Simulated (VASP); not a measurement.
# LuZn (Pm-3m) in VASP: a series of runs

Runs on LuZn. Level: r2SCAN. Tasks: single point.

All numbers are computed with VASP 6.6.1; they aren't measurements. Logs are shortened: lines on timing, memory, paths and dates and some standing lists are left out, and cuts for length are marked.

## 1. The cell of the first run

It takes space group Pm-3m (No. 221, cubic). The conventional cell has a = 3.460 Å, b = 3.460 Å, c = 3.460 Å, α = 90.00°, β = 90.00°, γ = 90.00°. Within 3.9 Å of Lu (site symmetry m-3m) lie 8 Zn at 3.00 Å and 6 Lu at 3.46 Å. Zn (site symmetry m-3m) has 8 Lu at 3.00 Å and 6 Zn at 3.46 Å within 3.9 Å.

## 2. Single point, r2SCAN

POSCAR reads:

```
LuZn
1.0
    3.4598552044      0.0000000000      0.0000000000
    0.0000000000      3.4598552044      0.0000000000
    0.0000000000      0.0000000000      3.4598552044
Lu Zn
1 1
Direct
    0.0000000000      0.0000000000      0.0000000000
    0.5000000000      0.5000000000      0.5000000000
```

INCAR.step1 reads:

```
SYSTEM = LuZn
PREC = Accurate
ENCUT = 520
ISMEAR = 0
SIGMA = 0.1
LREAL = .FALSE.
LASPH = .TRUE.
NELM = 60
NBANDS = 26
GGA = PE
ALGO = Normal
EDIFF = 1E-4
LWAVE = .TRUE.
LCHARG = .FALSE.
```

INCAR.step2 reads:

```
SYSTEM = LuZn
PREC = Accurate
ENCUT = 520
EDIFF = 1E-6
ISMEAR = 0
SIGMA = 0.1
LREAL = .FALSE.
LASPH = .TRUE.
NELM = 60
ALGO = Normal
ISIF = 2
LWAVE = .FALSE.
LCHARG = .FALSE.
METAGGA = R2SCAN
LMIXTAU = .TRUE.
NBANDS = 26
ISTART = 1
```

KPOINTS reads:

```
regular mesh
0
G
  12 12 12
  0 0 0
```

Potentials or basis: VASP PAW PBE potentials, release 64 (Lu, Zn).

Started as:

```console
> cat potpaw_PBE.64/Lu/POTCAR potpaw_PBE.64/Zn/POTCAR > POTCAR
> cp INCAR.step1 INCAR
> mpirun -np 1 vasp_std > vasp.out
> cp INCAR.step2 INCAR
> mpirun -np 1 vasp_std > vasp.out
```

OUTCAR:

```text
SYSTEM = LuZn
   PREC = Accurate
   ENCUT = 520
   EDIFF = 1E-6
   ISMEAR = 0
   LREAL = .FALSE.
   LASPH = .TRUE.
   NELM = 60
   ISIF = 2
   METAGGA = R2SCAN
   ISTART = 1

 ion  position               nearest neighbor table
   1  0.000  0.000  0.000-   2 3.00   2 3.00   2 3.00   2 3.00   2 3.00   2 3.00   2 3.00   2 3.00

   2  0.500  0.500  0.500-   1 3.00   1 3.00   1 3.00   1 3.00   1 3.00   1 3.00   1 3.00   1 3.00

  LATTYP: Found a simple cubic cell.
 ALAT       =     3.4598552044

  Lattice vectors:

 A1 = (   3.4598552044,   0.0000000000,   0.0000000000)
 A2 = (   0.0000000000,   3.4598552044,   0.0000000000)
 A3 = (   0.0000000000,   0.0000000000,   3.4598552044)

Analysis of symmetry for initial positions (statically):
=====================================================================
 Subroutine PRICEL returns:
 Original cell was already a primitive cell.

 Routine SETGRP: Setting up the symmetry group for a
 simple cubic supercell.

 Subroutine GETGRP returns: Found 48 space group operations
 (whereof 48 operations were pure point group operations)
 out of a pool of 48 trial point group operations.

The static configuration has the point symmetry O_h .

Analysis of symmetry for dynamics (positions and initial velocities):
=====================================================================
 Subroutine PRICEL returns:
 Original cell was already a primitive cell.

 Routine SETGRP: Setting up the symmetry group for a
 simple cubic supercell.

 Subroutine GETGRP returns: Found 48 space group operations
 (whereof 48 operations were pure point group operations)
 out of a pool of 48 trial point group operations.

The dynamic configuration has the point symmetry O_h .

 Subroutine INISYM returns: Found 48 space group operations
 (whereof 48 operations are pure point group operations),
 and found     1 'primitive' translations

----------------------------------------------------------------------------------------

                                     Primitive cell

  volume of cell :      41.4165

  direct lattice vectors                    reciprocal lattice vectors
     3.459855204  0.000000000  0.000000000     0.289029436  0.000000000  0.000000000
     0.000000000  3.459855204  0.000000000     0.000000000  0.289029436  0.000000000
     0.000000000  0.000000000  3.459855204     0.000000000  0.000000000  0.289029436

  length of vectors
     3.459855204  3.459855204  3.459855204     0.289029436  0.289029436  0.289029436

  position of ions in fractional coordinates (direct lattice)
     0.000000000  0.000000000  0.000000000
     0.500000000  0.500000000  0.500000000

  ion indices of the primitive-cell ions
   primitive index   ion index
                 1           1
                 2           2

----------------------------------------------------------------------------------------

 KPOINTS: regular mesh

Automatic generation of k-mesh.
 Grid dimensions read from file:
 generate k-points for:   12   12   12

 Generating k-lattice:

  Cartesian coordinates                     Fractional coordinates (reciprocal lattice)
     0.024085786  0.000000000  0.000000000     0.083333333  0.000000000  0.000000000
     0.000000000  0.024085786  0.000000000     0.000000000  0.083333333  0.000000000
     0.000000000  0.000000000  0.024085786     0.000000000  0.000000000  0.083333333

  Length of vectors
     0.024085786  0.024085786  0.024085786

  Shift w.r.t. Gamma in fractional coordinates (k-lattice)
     0.000000000  0.000000000  0.000000000

 Subroutine IBZKPT returns following result:
 ===========================================

 Found     84 irreducible k-points:

 Following reciprocal coordinates:
            Coordinates               Weight
  0.000000  0.000000  0.000000      1.000000
  0.083333  0.000000  0.000000      6.000000
  0.166667  0.000000  0.000000      6.000000
  0.250000  0.000000  0.000000      6.000000
  0.333333  0.000000  0.000000      6.000000
  0.416667  0.000000  0.000000      6.000000
[... 16 lines left out ...]
  0.333333  0.333333  0.000000     12.000000
  0.416667  0.333333  0.000000     24.000000
 [... further k-points ...]
   k-points           NKPTS =     84   k-points in BZ     NKDIM =     84   number of bands    NBANDS=     26
   number of dos      NEDOS =    301   number of ions     NIONS =      2
   total plane-waves  NPLWV =  21952
   dimension x,y,z NGX =    28 NGY =   28 NGZ =   28
   dimension x,y,z NGXF=    56 NGYF=   56 NGZF=   56
   ions per type =               1   1
   NGX,Y,Z   is equivalent  to a cutoff of  13.45, 13.45, 13.45 a.u.
   NGXF,Y,Z  is equivalent  to a cutoff of  26.91, 26.91, 26.91 a.u.
 SYSTEM =  LuZn
   PREC   = accura    normal or accurate (medium, high low for compatibility)
   ISTART =      1    job   : 0-new  1-cont  2-samecut
   ICHARG =      0    charge: 1-file 2-atom 10-const
   ISPIN  =      1    spin polarized calculation?
   LNONCOLLINEAR =      F non collinear calculations
   LSORBIT =      F    spin-orbit coupling
   LASPH  =      T    aspherical Exc in radial PAW
   ENCUT  =  520.0 eV  38.22 Ry    6.18 a.u.   6.43  6.43  6.43*2*pi/ulx,y,z
   NELM   =     60;   NELMIN=  2; NELMDL=  0     # of ELM steps
   EDIFF  = 0.1E-05   stopping-criterion for ELM
   LREAL  =      F    real-space projection
   EDIFFG = 0.1E-04   stopping-criterion for IOM
   NSW    =      0    number of steps for IOM
   IBRION =     -1    ionic relax: 0-MD 1-quasi-New 2-CG
   NFREE  =      0    steps in history (QN), initial steepest desc. (CG)
   ISIF   =      2    stress and relaxation
   ISYM   =      2    0-nonsym 1-usesym 2-fastsym
   POTIM  = 0.5000    time-step for ionic-motion
   TEBEG  =    0.0;   TEEND  =   0.0 temperature during run
   PSTRESS=    0.0 pullay stress
   NELECT =      37.0000    total number of electrons
   NUPDOWN=      -1.0000    fix difference up-down
   EMIN   =  10.00;   EMAX   =-10.00  energy-range for DOS
   EFERMI =   0.00;   METHOD = LEGACY
   ISMEAR =     0;   SIGMA  =   0.10  broadening in eV -4-tet -1-fermi 0-gaus
   EFERMI_NEDOS =   21; number of points for ismear=-14 and -15
   IALGO  =     38    algorithm
   IMIX   =      4    mixing-type and parameters
     AMIX     =   0.40;   BMIX     =  1.00
     AMIX_MAG =   1.60;   BMIX_MAG =  1.00
  volume/ion in A,a.u.               =      20.71       139.75
  Fermi-wavevector in a.u.,A,eV,Ry     =   1.576706  2.979543 33.824123  2.486003
  Thomas-Fermi vector in A             =   2.677499
   LORBIT       =      0    0 simple, 1 ext, 2 COOP (PROOUT), +10 PAW based schemes
   METAGGA = R2SCAN    functional components
   LHFCALC =     F    Hartree Fock is set to
   AEXX    =    0.0000 exact exchange contribution
   IVDW    =     0    specifies the selected vdW correction
   LEPSILON=     F    determine dielectric tensor
   LRPA    =     F    only Hartree local field effects (RPA)
 non-spin polarized calculation
 Gauss-broadening in eV      SIGMA  =   0.10
  energy-cutoff  :      520.00
  volume of cell :       41.42
 maximum number of plane-waves:      1141
 NGX is ok and might be reduce to    28
   NGX = 13   NGY = 13   NGZ = 13

 number of electron      36.9999985 magnetization

 Free energy of the ion-electron system (eV)
  ---------------------------------------------------
  ext. energy  EPLUGINS =         0.00000000
  ---------------------------------------------------
  free energy    TOTEN  =       -47.74337799 eV

  energy without entropy =      -47.73604144  energy(sigma->0) =      -47.73970971

 E-fermi :   2.6982     XC(G=0): -12.3619

 val. band max:        2.6832050894   @ k =   0.3333   0.2500   0.0000
 cond. band min:       2.7076492011   @ k =   0.1667   0.1667   0.0000
 fundamental gap:      0.0244441117
 Fermi energy:         2.6981644017

 k-point     1 :       0.0000    0.0000    0.0000
  band No.  band energies     occupation
      1     -55.4072      2.00000
      2     -25.3035      2.00000
      3     -25.3035      2.00000
      4     -25.3035      2.00000
      5      -5.6902      2.00000
      6      -4.8549      2.00000
[... 18 lines left out ...]
     25       8.0950      0.00000
     26      12.5067      0.00000

 k-point     2 :       0.0833    0.0000    0.0000
  band No.  band energies     occupation
      1     -55.4065      2.00000
      2     -25.3227      2.00000
      3     -25.3019      2.00000
      4     -25.3019      2.00000
      5      -5.5726      2.00000
      6      -4.8501      2.00000
[... 18 lines left out ...]
     25       9.0118      0.00000
     26      12.9870      0.00000

 k-point     3 :       0.1667    0.0000    0.0000
  band No.  band energies     occupation
      1     -55.4046      2.00000
      2     -25.3748      2.00000
      3     -25.2974      2.00000
      4     -25.2974      2.00000
      5      -5.2316      2.00000
      6      -4.8370      2.00000
[... 18 lines left out ...]
     25      10.0617      0.00000
     26      13.7670      0.00000

 k-point     4 :       0.2500    0.0000    0.0000
  band No.  band energies     occupation
      1     -55.4021      2.00000
      2     -25.4450      2.00000
      3     -25.2913      2.00000
      4     -25.2913      2.00000
      5      -4.8215      2.00000
      6      -4.8191      2.00000
[... 18 lines left out ...]
     25      11.1497      0.00000
     26      13.1347      0.00000

 k-point     5 :       0.3333    0.0000    0.0000
  band No.  band energies     occupation
      1     -55.3995      2.00000
      2     -25.5142      2.00000
      3     -25.2852      2.00000
      4     -25.2852      2.00000
      5      -4.8012      2.00000
      6      -4.7239      2.00000
[... 18 lines left out ...]
     25      12.2815      0.00000
     26      12.2815      0.00000

 k-point     6 :       0.4167    0.0000    0.0000
  band No.  band energies     occupation
      1     -55.3976      2.00000
      2     -25.5642      2.00000
      3     -25.2807      2.00000
      4     -25.2807      2.00000
      5      -4.7881      2.00000
      6      -4.6810      2.00000
[... 427 lines left out ...]
 k-point    21 :       0.4167    0.2500    0.0000
  band No.  band energies     occupation
      1     -55.3925      2.00000
      2     -25.5439      2.00000
      3     -25.4136      2.00000
      4     -25.2680      2.00000
      5      -4.7831      2.00000
      6      -4.7654      2.00000
[... 18 lines left out ...]
     25      12.1666      0.00000
     26      13.1154      0.00000

 k-point    22 :       0.5000    0.2500    0.0000
  band No.  band energies     occupation
      1     -55.3918      2.00000
      2     -25.5615      2.00000
      3     -25.4114      2.00000
      4     -25.2663      2.00000
      5      -4.7817      2.00000
      6      -4.7699      2.00000
[... 18 lines left out ...]
     25      11.5607      0.00000
     26      13.1079      0.00000

 k-point    23 :       0.3333    0.3333    0.0000
  band No.  band energies     occupation
      1     -55.3919      2.00000
      2     -25.4896      2.00000
      3     -25.4821      2.00000
      4     -25.2662      2.00000
      5      -4.8101      2.00000
      6      -4.7713      2.00000
[... 18 lines left out ...]
     25      12.2227      0.00000
     26      12.7151      0.00000

 k-point    24 :       0.4167    0.3333    0.0000
  band No.  band energies     occupation
      1     -55.3900      2.00000
      2     -25.5337      2.00000
      3     -25.4788      2.00000
      4     -25.2616      2.00000
      5      -4.8318      2.00000
      6      -4.7777      2.00000
[... 18 lines left out ...]
     25      11.5406      0.00000
     26      12.3188      0.00000

 [... further k-points ...]

------------------------ aborting loop because EDIFF is reached ----------------------------------------

  FORCE on cell =-STRESS in cart. coord.  units (eV):
  Direction    XX          YY          ZZ          XY          YZ          ZX
  --------------------------------------------------------------------------------------
  -------------------------------------------------------------------------------------
  Total        0.1185417      0.1185417      0.1185417     -0.0000000     -0.0000000      0.0000000
  in kB        4.5857244      4.5857244      4.5857244     -0.0000000     -0.0000000      0.0000000
  external PRESSURE =       4.5857244 kB  Pullay stress =       0.0000000 kB

 VOLUME and BASIS-vectors are now :
 -----------------------------------------------------------------------------
  energy-cutoff  :      520.00
  volume of cell :       41.42
      direct lattice vectors                 reciprocal lattice vectors
     3.459855204  0.000000000  0.000000000     0.289029436  0.000000000  0.000000000
     0.000000000  3.459855204  0.000000000     0.000000000  0.289029436  0.000000000
     0.000000000  0.000000000  3.459855204     0.000000000  0.000000000  0.289029436

 POSITION                                       TOTAL-FORCE (eV/Angst)
 -----------------------------------------------------------------------------------
      0.00000      0.00000      0.00000         0.000000      0.000000      0.000000
      1.72993      1.72993      1.72993         0.000000      0.000000      0.000000
 -----------------------------------------------------------------------------------
    total drift:                                0.000000      0.000000      0.000000

  FREE ENERGIE OF THE ION-ELECTRON SYSTEM (eV)
  ---------------------------------------------------
  free  energy   TOTEN  =       -47.7433779853 eV

  energy  without entropy=      -47.7360414385  energy(sigma->0) =      -47.73970971
```

Wall time 6.9 min (1 thread of Oxide Virtual Turin-like, shared host); peak memory 0.22 GiB.

Results:

```
Free energy            : -47.7434 eV
Pressure               : 0.5 GPa
Band gap on the k mesh : zero (an odd number of electrons rules out a gap without spin polarisation)
```

Caveat: the PAW data sets were made with another functional, which shifts forces and pressure a little; spin-orbit coupling is left out, which moves the levels of the heavy elements.

## 3. Single point, r2SCAN (21.33 Å³/atom)

This run uses another cell than the first one, of 21.33 Å³/atom.

POSCAR reads:

```
LuZn
1.0
    3.4941134245      0.0000000000      0.0000000000
    0.0000000000      3.4941134245      0.0000000000
    0.0000000000      0.0000000000      3.4941134245
Lu Zn
1 1
Direct
    0.0000000000      0.0000000000      0.0000000000
    0.5000000000      0.5000000000      0.5000000000
```

INCAR.step1 reads:

```
PREC = Accurate
ENCUT = 520
ISMEAR = 0
SIGMA = 0.1
LREAL = F
LASPH = T
NELM = 60
NBANDS = 26
GGA = PE
ALGO = Normal
EDIFF = 1E-4
LWAVE = T
LCHARG = F
```

INCAR.step2 reads:

```
PREC = Accurate
ENCUT = 520
EDIFF = 1E-6
ISMEAR = 0
SIGMA = 0.1
LREAL = F
LASPH = T
NELM = 60
ALGO = Normal
ISIF = 2
LWAVE = F
LCHARG = F
METAGGA = R2SCAN
LMIXTAU = T
NBANDS = 26
ISTART = 1
```

KPOINTS reads:

```
regular mesh
0
Gamma
  12 12 12
```

Potentials or basis: VASP PAW PBE potentials, release 64 (Lu, Zn).

Started as:

```console
> cat potpaw_PBE.64/Lu/POTCAR potpaw_PBE.64/Zn/POTCAR > POTCAR
> cp INCAR.step1 INCAR
> mpirun -np 1 vasp_std > vasp.out
> cp INCAR.step2 INCAR
> mpirun -np 1 vasp_std > vasp.out
```

Run time: 10 min. Hardware: 1 thread of Oxide Virtual Turin-like, shared host; peak memory 0.21 GiB.

Results (log left out):

| Quantity | Value |
| --- | --- |
| Free energy | -47.7401 eV |
| Pressure | -1.6 GPa |
| Band gap on the k mesh | zero (an odd number of electrons rules out a gap without spin polarisation) |

Levels at points of the mesh, in eV from the Fermi level:
```
           k point  band 15  band 16  band 17  band 18  band 19  band 20  band 21  band 22  band 23  band 24
(0.00, 0.00, 0.00)    -5.39    -5.39    -5.36     0.26     0.26     5.06     5.06     5.06     5.25     5.25
(0.50, 0.00, 0.00)    -5.35    -5.35    -4.60    -4.37     0.83     1.85     1.85     5.41     6.59     8.61
(0.50, 0.50, 0.00)    -5.36    -5.35    -4.16    -0.65    -0.65    -0.01     3.49     3.49     6.78     7.57
(0.50, 0.50, 0.50)    -5.36    -5.36    -2.04    -2.04    -2.04     0.03     5.19     5.19     5.19     6.94
```

Caveat: the PAW data sets were made with another functional, which shifts forces and pressure a little; spin-orbit coupling is left out, which moves the levels of the heavy elements.

## 4. Single point, r2SCAN (21.95 Å³/atom)

This run uses another cell than the first one, of 21.95 Å³/atom.

POSCAR reads:

```
LuZn
1.0
    3.5277127302      0.0000000000      0.0000000000
    0.0000000000      3.5277127302      0.0000000000
    0.0000000000      0.0000000000      3.5277127302
Lu Zn
1 1
Direct
    0.0000000000      0.0000000000      0.0000000000
    0.5000000000      0.5000000000      0.5000000000
```

INCAR.step1 reads:

```
SYSTEM = LuZn
PREC = Accurate ; ENCUT = 520
ISMEAR = 0 ; SIGMA = 0.1
LREAL = .False. ; LASPH = .True.
NELM = 80 ; NBANDS = 26
GGA = PE ; ALGO = Normal
EDIFF = 1E-4 ; LWAVE = .True.
LCHARG = .False.
```

INCAR.step2 reads:

```
SYSTEM = LuZn
PREC = Accurate ; ENCUT = 520
EDIFF = 1E-6 ; ISMEAR = 0
SIGMA = 0.1 ; LREAL = .False.
LASPH = .True. ; NELM = 80
ALGO = Normal ; ISIF = 2
LWAVE = .False. ; LCHARG = .False.
METAGGA = R2SCAN ; LMIXTAU = .True.
NBANDS = 26 ; ISTART = 1
```

KPOINTS reads:

```
Automatic mesh
0
Gamma
  12 12 12
  0 0 0
```

Started as:

```console
> cat potpaw_PBE.64/Lu/POTCAR potpaw_PBE.64/Zn/POTCAR > POTCAR
> cp INCAR.step1 INCAR
> mpirun -np 1 vasp_std > vasp.out
> cp INCAR.step2 INCAR
> mpirun -np 1 vasp_std > vasp.out
```

Wall time 7.5 min (1 thread of Oxide Virtual Turin-like, shared host); peak memory 0.22 GiB.

It converged, with:

| Item | Value |
| --- | --- |
| Free energy | -47.7208 eV |
| Pressure | -3.6 GPa |
| Band gap on the k mesh | zero (an odd number of electrons rules out a gap without spin polarisation) |

Levels at points of the mesh, in eV from the Fermi level:
```csv
k point,band 15,band 16,band 17,band 18,band 19,band 20,band 21,band 22,band 23,band 24
"(0.00, 0.00, 0.00)",-5.46,-5.46,-5.44,0.27,0.27,4.93,4.93,4.93,5.12,5.12
"(0.50, 0.00, 0.00)",-5.43,-5.43,-4.60,-4.31,0.84,1.82,1.82,5.27,6.40,8.50
"(0.50, 0.50, 0.00)",-5.44,-5.43,-4.10,-0.68,-0.68,-0.05,3.41,3.41,6.59,7.30
"(0.50, 0.50, 0.50)",-5.44,-5.44,-1.96,-1.96,-1.96,-0.06,5.00,5.00,5.00,6.74
```

Caveat: the cell stands under tension; the PAW data sets were made with another functional, which shifts forces and pressure a little; spin-orbit coupling is left out, which moves the levels of the heavy elements.

## 5. Summary

```csv
cell,gap on the mesh (eV),pressure (GPa)
"a = 3.460 Å, 2 atoms",none,0.5
"a = 3.494 Å, 2 atoms",none,-1.6
"a = 3.528 Å, 2 atoms",none,-3.6
```

Alike in all rows: task single point; level r2SCAN; potentials or basis VASP PAW PBE potentials, release 64 (Lu, Zn); no spin polarisation; k mesh 12 × 12 × 12; cutoff (eV) 520; smearing gaussian 0.1 eV.

Caveats: the PAW data sets were made with another functional, which shifts forces and pressure a little; spin-orbit coupling is left out, which moves the levels of the heavy elements; the cell stands under tension (at least some runs).

Absolute energies hang on the potentials; compare differences alone.

The gap in the log of VASP goes by the Fermi energy; the results here count the filled bands.